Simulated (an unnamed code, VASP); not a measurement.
# AlP: VASP beside the unnamed code

Aim: how closely do two programs agree when they are given the same cell, functional and k mesh?

Method: plane waves, with VASP 6.6.1 beside it; single point at PBEsol, in the unnamed code.

### 1. The structure

The structure is cubic, space group F-43m (No. 216). Conventional cell: a = 5.473 Å, b = 5.473 Å, c = 5.473 Å, α = 90.00°, β = 90.00°, γ = 90.00°. Nearest to P lie 4 Al at 2.37 Å. Al has 4 P at 2.37 Å nearest. Farther neighbours are not listed.

### 2. The unnamed code: single point, PBEsol

The unnamed code runs on its default PAW (the set named soft_2) files.

With cell and atoms fixed, the geometry can't cause a difference; cores, projectors, grids and the points listed under the comparison can.

input.yaml

```yaml
crystal:
  lattice:
    - [0.0, 2.736483713, 2.736483713]
    - [2.736483713, 0.0, 2.736483713]
    - [2.736483713, 2.736483713, 0.0]
  atoms:
    - { symbol: P, position: [0.25, 0.25, 0.25] }
    - { symbol: Al, position: [0.0, 0.0, 0.0] }
hamiltonian:
  xc: pbesol
  pseudopotentials: { kind: paw }
kpoints:
  mp_grid: { grid: [10, 10, 10] }
scf:
  occupations: { method: gaussian, width: 0.05 }
  n_extra_bands: 4
output:
  forces: true
  stress: true
  eigenvalues: true
```

Started as:

```bash
> dft run input.yaml --threads 2 --pin off --max-ram 4608MiB --backend cpu --events-out ev --progress --plain --runs-dir out
```

Numbers of over 12 decimals in the logs are rounded to 6 here.

The program printed:

```text
scf.n_extra_bands = 4 over 4 filled bands (N_el = 8.0): the run solves 8 bands
Engine: dft, aarch64-unknown-linux-gnu
Pseudopotentials: kind: paw
Pseudopotential: P, paw, valence charge 5, recommended cutoff 420 eV (normal), P.paw
Pseudopotential: Al, paw, valence charge 3, recommended cutoff 420 eV (normal), Al.paw
Functional definition: PBEsol
  exchange = pbesol_x
  correlation = pbesol_c
Crystal: 2 atoms, lattice volume = 40.983 Å³
Basis set: ecut = 420 eV, 821 PW (Γ), exchange–correlation on 54×54×54 points (8 copies of the dense FFT grid, shifted against one another)
Bands: 8, of which v1, the nominal top of the filled ones, is band 4 counted from 1 (3 counted from 0)
Symmetry: 24 space group operations
Space group: F-43m (ITA 216), of the structure as read, at distance tolerance 3.4e-5 Å
k-points: 47 of 1000 (time reversal used)
Non-local potential: P, projectors of the file, l = 0: 2, l = 1: 2, l = 2: 2
Non-local potential: Al, projectors of the file, l = 0: 2, l = 1: 2, l = 2: 1
PAW form: soft (Blöchl's): semilocal exchange-correlation on the pseudo side does not see the compensation charge
PAW frozen core: P, regenerated for the run's functional, and the local potential with it (the file was generated under x = pbe(κ = 0.804, μ = 0.219515), c = pbe(β = 0.066725))
PAW frozen core: Al, regenerated for the run's functional, and the local potential with it (the file was generated under x = pbe(κ = 0.804, μ = 0.219515), c = pbe(β = 0.066725))
PAW one-centre angular grid: P, 110 points (default); XC on 64 Gauss nodes
PAW one-centre angular grid: Al, 110 points (default); XC on 64 Gauss nodes
Initial density: superposition of atomic densities (neutral atoms: chi_scale 0, normalization atom), corrected by the library's trained network
Initial wavefunctions: pseudopotential atomic-orbital guess
Functional: x = pbesol(κ = 0.804, μ = 0.123457), c = pbesol(β = 0.046)
SCF iter   1: F=—  HF=-1265.737998 eV  |F-HF|=—  |Δ(HF+E_count)|=         —  Δρ=3.63e-3  dr2=9.64e-3  ethr=1.77e-3  ⟨swp⟩=6.2  Hψ=3524  notcnv=0
preconditioner: auto → none  [insulator: Δε(μ)=1.397 eV  Ē_g=9.856 eV  σ=0.050 eV  W_gap=1.00  n_scr=8 (ndim 8)  ℏωp=16.4 eV  f_vac=0.000  D(μ)=0.00/eV (n_scr^D=0)  ε∞_Penn≈3.8]
SCF iter   2: F=—  HF=-1265.735390 eV  |F-HF|=—  |Δ(HF+E_count)|=   2.61e-3  Δρ=1.05e-3  dr2=4.62e-4  ethr=1.20e-4  ⟨swp⟩=2.7  Hψ=1005  notcnv=0
SCF iter   3: F=—  HF=-1265.735397 eV  |F-HF|=—  |Δ(HF+E_count)|=   6.98e-6  Δρ=3.98e-4  dr2=6.31e-5  ethr=5.78e-6  ⟨swp⟩=1.9  Hψ=472  notcnv=0
SCF iter   4: F=—  HF=-1265.735399 eV  |F-HF|=—  |Δ(HF+E_count)|=   1.52e-6  Δρ=5.72e-5  dr2=7.75e-7  ethr=7.89e-7  ⟨swp⟩=2.1  Hψ=549  notcnv=0
iter 5 did not close the SCF: its close was put off for the readings that it lacked (scf_convergence_deferred on its scf_iter line)
SCF iter   5: F=-1265.735399 eV  HF=-1265.735399 eV  |F-HF|=1.70e-10  |Δ(HF+E_count)|=   4.62e-7  Δρ=2.80e-6  dr2=4.50e-9  ethr=9.69e-9  ⟨swp⟩=2.5  Hψ=559  notcnv=0
SCF iter   6: F=-1265.735399 eV  HF=-1265.735399 eV  |F-HF|=3.68e-11  |Δ(HF+E_count)|=   2.09e-9  Δρ=5.62e-7  dr2=1.30e-10  ethr=5.63e-11  ⟨swp⟩=3.6  Hψ=2140  notcnv=0
SCF 1 converged in 6 iterations: F = -1265.735399 eV  dr2 = 1.30e-10
  greatest PAW one-centre occupation: 0.778 electrons in one spin orbital (limit 2), on the P atom at site 0 (counted from 0), in its partial waves of l = 0
SCF converged after 6 iterations
Free energy (F): -1265.735399 eV
Harris-Foulkes:  -1265.735399 eV  (|F-HF|=3.68e-11)
Internal energy: -1265.735399 eV  (E = F + TS)
E sigma→0 (E₀):  -1265.735399 eV
Fermi energy:    5.650895 eV
--- Per-component energies (eV) ---
  E_band       = 3.821038
  E_kinetic    = 93.449065
  E_local      = -82.573948  (includes V_loc(G=0)·N_el)
  E_nonlocal   = 44.845861
  E_hartree    = 24.715030
  E_xc         = -100.455054
  E_vxc        = -89.904443  (∫ρ·V_xc dr)
  E_paw        = -1009.061652  (= ΣΔE_a)
  E_vpaw       = -11.425472  (= ΣTr[D̂ρ^β])
  E_aug_tail   = 0.000001  (compensation charges beyond the density's cutoff)
  E_ewald      = -236.719938
  E_core_change = 0.065235  (= ΣΔE_core)
  E_smearing   = -0.000000  (= −TS)
  E_closure    = 0.000000  (closes the sum)
  Σ components = -1265.735399   (vs F -1265.735399, Δ=0.00e0)
--- Forces (eV/Å), atoms counted from 1 ---
  atom   1  P     -0.00000000     0.00000000    -0.00000000
  atom   2  Al     0.00000000    -0.00000000     0.00000000
  max |Σ_I F_I| component: 1.85e-17 eV/Å
--- Stress (GPa, compression-positive) ---
       -0.120720       0.000000      -0.000000
        0.000000      -0.120720       0.000000
       -0.000000       0.000000      -0.120720
  P = ⅓ Tr σ = -0.1207 GPa (-1.207 kbar)
--- Band table (eV; the first three rows and the last of 47) ---
  k-point 0: bands = ["-6.5580", "4.9231", "4.9231", "4.9231", "8.0607", "9.4179", "9.4179", "9.4179"]
  k-point 1: bands = ["-6.4474", "4.0529", "4.8240", "4.8240", "8.4812", "9.6102", "9.6102", "9.6653"]
  k-point 2: bands = ["-6.1277", "2.5063", "4.5999", "4.5999", "8.3228", "9.9433", "9.9433", "10.9638"]
  k-point 46: bands = ["-4.1737", "-0.0457", "1.8346", "2.1436", "8.6671", "9.7950", "11.7522", "12.0202"]
```

Elapsed: 1.9 s, on 2 threads of Arm Neoverse N1, shared host; peak memory 0.29 GiB.

The run ends at a pressure of -0.12 GPa.

### 3. VASP: single point, PBEsol

The same cell, functional, mesh and smearing now go to VASP, with its own data sets and cutoff.

Lines of VASP's logs that name or quote its potential files are left out.

INCAR

```
SYSTEM = AlP
PREC = Accurate
ENCUT = 400
EDIFF = 1E-05
NELM = 100
ISMEAR = 0
SIGMA = 0.05
LREAL = .FALSE.
ALGO = Normal
GGA = PS
NBANDS = 10
LORBIT = 11
LWAVE = .FALSE.
LCHARG = .FALSE.
KPAR = 8
```

POSCAR

```
AlP
1.0
    0.0000000000      2.7364837130      2.7364837130
    2.7364837130      0.0000000000      2.7364837130
    2.7364837130      2.7364837130      0.0000000000
P Al
1 1
Direct
    0.2500000000      0.2500000000      0.2500000000
    0.0000000000      0.0000000000      0.0000000000
```

KPOINTS

```
Automatic mesh
0
Gamma
10 10 10
0 0 0
```

Potentials, in the order of the species: P and Al (PBE family, release 64).

Started as:

```bash
> mpirun -np 8 vasp_std
```

The program printed:

```text
[banner, memory and clock lines left out]
running    8 mpi-ranks, on    1 nodes
 distrk:  each k-point on    1 cores,    8 groups
 distr:  one band on    1 cores,    1 groups

 POSCAR found type information on POSCAR P Al
 POSCAR found :  2 types and       2 ions
|                                                                             |
|           W    W    AA    RRRRR   N    N  II  N    N   GGGG   !!!           |
|           W    W   A  A   R    R  NN   N  II  NN   N  G    G  !!!           |
|           W    W  A    A  R    R  N N  N  II  N N  N  G       !!!           |
|           W WW W  AAAAAA  RRRRR   N  N N  II  N  N N  G  GGG   !            |
|           WW  WW  A    A  R   R   N   NN  II  N   NN  G    G                |
|           W    W  A    A  R    R  N    N  II  N    N   GGGG   !!!           |
|                                                                             |
|     For optimal performance we recommend to set                             |
|       NCORE = 2 up to number-of-cores-per-socket                            |
|     NCORE specifies how many cores store one orbital (NPAR=cpu/NCORE).      |
|     This setting can greatly improve the performance of VASP for DFT.       |
|     The default, NCORE=1 might be grossly inefficient on modern             |
|     multi-core architectures or massively parallel machines. Do your        |
|     Unfortunately you need to use the default for GW and RPA                |
|     calculations (for HF NCORE is supported but not extensively tested      |
|     yet).                                                                   |
|                                                                             |

|                                                                             |
|               ----> ADVICE to this user running VASP <----                  |
|                                                                             |
|     You enforced a specific xc type in the INCAR file but a different       |
|     [... a line on the potential file left out ...]
|     I HOPE YOU KNOW WHAT YOU ARE DOING!                                     |
|                                                                             |

 LDA part: xc-table for (Slater+PW92), standard interpolation
 POSCAR, INCAR and KPOINTS ok, starting setup
 FFT: planning ... GRIDC
 FFT: planning ... GRID_SOFT
 FFT: planning ... GRID
 WAVECAR not read
 entering main loop
       N       E                     dE             d eps       ncg     rms          rms(c)
DAV:   1     0.755007305917E+01    0.75501E+01   -0.26717E+03   956   0.480E+02
DAV:   2    -0.106802039430E+02   -0.18230E+02   -0.17475E+02  1212   0.839E+01
DAV:   3    -0.113555680497E+02   -0.67536E+00   -0.67435E+00  1198   0.161E+01
DAV:   4    -0.113605124340E+02   -0.49444E-02   -0.49440E-02  1138   0.165E+00
DAV:   5    -0.113605875122E+02   -0.75078E-04   -0.75078E-04  1172   0.187E-01    0.435E+00
DAV:   6    -0.110512596198E+02    0.30933E+00   -0.60567E-01  1054   0.307E+00    0.268E+00
DAV:   7    -0.109982404628E+02    0.53019E-01   -0.21028E-01  1152   0.195E+00    0.128E+00
DAV:   8    -0.109956843280E+02    0.25561E-02   -0.14204E-02  1044   0.601E-01    0.173E-01
DAV:   9    -0.109955894459E+02    0.94882E-04   -0.79956E-04  1046   0.158E-01    0.667E-02
DAV:  10    -0.109956435295E+02   -0.54084E-04   -0.78701E-05  1044   0.506E-02    0.887E-03
DAV:  11    -0.109956460241E+02   -0.24946E-05   -0.65994E-06   678   0.145E-02
   1 F= -.10995646E+02 E0= -.10995646E+02  d E =-.492491E-13
```

From OUTCAR (step 3):

```text
ion  position               nearest neighbor table
   1  0.250  0.250  0.250-   2 2.37   2 2.37   2 2.37   2 2.37
   2  0.000  0.000  0.000-   1 2.37   1 2.37   1 2.37   1 2.37

  LATTYP: Found a face centered cubic cell.
 ALAT       =     5.4729674260

 Subroutine GETGRP returns: Found 24 space group operations
 (whereof 24 operations were pure point group operations)

The static configuration has the point symmetry T_d .

 Found     47 irreducible k-points:

   k-points           NKPTS =     47   k-points in BZ     NKDIM =     47   number of bands    NBANDS=     10

   dimension x,y,z NGX =    28 NGY =   28 NGZ =   28
   dimension x,y,z NGXF=    56 NGYF=   56 NGZF=   56

   ENCUT  =  400.0 eV  29.40 Ry    5.42 a.u.   6.31  6.31  6.31*2*pi/ulx,y,z

   NELECT =       8.0000    total number of electrons

 k-points in reciprocal lattice and weights: Automatic mesh
   0.00000000  0.00000000  0.00000000       0.001
   0.10000000  0.00000000  0.00000000       0.008
   0.20000000  0.00000000  0.00000000       0.008
   0.30000000  0.00000000  0.00000000       0.008
   0.40000000  0.00000000  0.00000000       0.008
   0.50000000  0.00000000  0.00000000       0.004
   0.10000000  0.10000000  0.00000000       0.006
   0.20000000  0.10000000  0.00000000       0.024
   0.30000000  0.10000000  0.00000000       0.024
[...]
-0.30000000  0.40000000  0.20000000       0.024
  -0.30000000  0.50000000  0.20000000       0.012

 average (electrostatic) potential at core
       1 -82.5903       2 -74.8522

 E-fermi :   4.6999

 k-point     1 :       0.0000    0.0000    0.0000
  band No.  band energies     occupation
      1      -7.0173      2.00000
      2       4.4694      2.00000
      3       4.4694      2.00000
      4       4.4694      2.00000
      5       7.6129      0.00000
      6       8.9726      0.00000
      7       8.9726      0.00000
      8       8.9726      0.00000
      9      13.2655      0.00000
    ...

 k-point     2 :       0.1000    0.0000    0.0000
  band No.  band energies     occupation
      1      -6.9066      2.00000
      2       3.5987      2.00000
      3       4.3701      2.00000
      4       4.3701      2.00000
      5       8.0330      0.00000
      6       9.1656      0.00000
      7       9.1656      0.00000
      8       9.2199      0.00000
      9      12.8871      0.00000
    ...

 k-point     3 :       0.2000    0.0000    0.0000
  band No.  band energies     occupation
      1      -6.5865      2.00000
      2       2.0509      2.00000
      3       4.1456      2.00000
      4       4.1456      2.00000
      5       7.8741      0.00000
      6       9.4999      0.00000
      7       9.4999      0.00000
      8      10.5179      0.00000
      9      12.5657      0.00000
    ...

  Total       -0.0182281     -0.0182281     -0.0182281      0.0000000      0.0000000      0.0000000
  in kB       -0.7125968     -0.7125968     -0.7125968      0.0000000      0.0000000      0.0000000
  external PRESSURE =      -0.7125968 kB  Pullay stress =       0.0000000 kB

  energy-cutoff  :      400.00
  volume of cell :       40.98
      direct lattice vectors                 reciprocal lattice vectors
     0.000000000  2.736483713  2.736483713    -0.182716235  0.182716235  0.182716235
     2.736483713  0.000000000  2.736483713     0.182716235 -0.182716235  0.182716235
     2.736483713  2.736483713  0.000000000     0.182716235  0.182716235 -0.182716235

 POSITION                                       TOTAL-FORCE (eV/Angst)
 -----------------------------------------------------------------------------------
      1.36824      1.36824      1.36824        -0.000000     -0.000000     -0.000000
      0.00000      0.00000      0.00000         0.000000      0.000000      0.000000
 -----------------------------------------------------------------------------------
    total drift:                               -0.000000     -0.000000     -0.000000

  FREE ENERGIE OF THE ION-ELECTRON SYSTEM (eV)
  ---------------------------------------------------
  free  energy   TOTEN  =       -10.9956460241 eV

  energy  without entropy=      -10.9956460241  energy(sigma->0) =      -10.99564602

 total charge
# of ion       s       p       d       tot
------------------------------------------
    1        1.009   1.579   0.000   2.588
    2        0.395   0.383   0.000   0.777
--------------------------------------------------
tot          1.403   1.962   0.000   3.365

[... 3 further parts left out ...]
```

The run ends at a pressure of -0.07 GPa.

### 4. Side by side

Known differences besides the potentials themselves: the cutoff is 420 eV in the unnamed code and 400 eV in VASP; the unnamed code makes its cores anew for this functional, VASP keeps those of its PBE data sets; VASP leaves aspherical gradient terms in its spheres out (LASPH is not set), the unnamed code keeps them. Total energies have different zeros and are not compared.

Both answers:

| quantity | unnamed code | VASP | difference |
| --- | --- | --- | --- |
| pressure (GPa) | -0.12 | -0.07 | -0.05 |
| gap on the k mesh (eV) | 1.456 | 1.453 | +0.003 |

A gap on the mesh is an upper bound, since the band edges may lie between its points. The unnamed code's pressure holds a Pulay correction of 0.03 GPa; VASP's holds none.

### 5. Other set-ups

Further runs change the set-up of one program: the unnamed code's method, potentials or start, or VASP's data sets, cutoff or form of LDA. The table gives the unnamed code less VASP for each quantity, since a change that brings one quantity closer may part another.

| run | pressure (GPa) | gap on the k mesh (eV) |
| --- | --- | --- |
| as above | -0.049 | 0.0026 |
| unnamed code's all-electron LAPW method | -0.10 | 0.0027 |

The further unnamed-code run took 10 s on 2 threads of Arm Neoverse N1, shared host.

### 6. What came out

```json
{
 "difference in gap on the k mesh (single point, PBEsol)": "0.0026 eV"
}
```

**Reading.** The difference in gap on the k mesh is 0.0026 eV (single point, PBEsol), within the 0.08 eV picked in this series as the mark of a large difference. Single point, PBEsol, the unnamed code's all-electron LAPW method: the difference in pressure goes from -0.049 to -0.10 GPa. How closely two codes agree says nothing of how well the functional describes the real material.

[Lines on the potential files, build, host, timing and source positions are cut from VASP's logs without a mark.]

[Logs are printed without paths, hosts, clocks, repeated set-up lines and the standing remarks that a program may print on its own settings, such as how far it seeks lower states.]

[Hosts, paths, dates, database ids (printed as entryN), source tags and the programs' standing remarks are cut or masked in the printed files.]
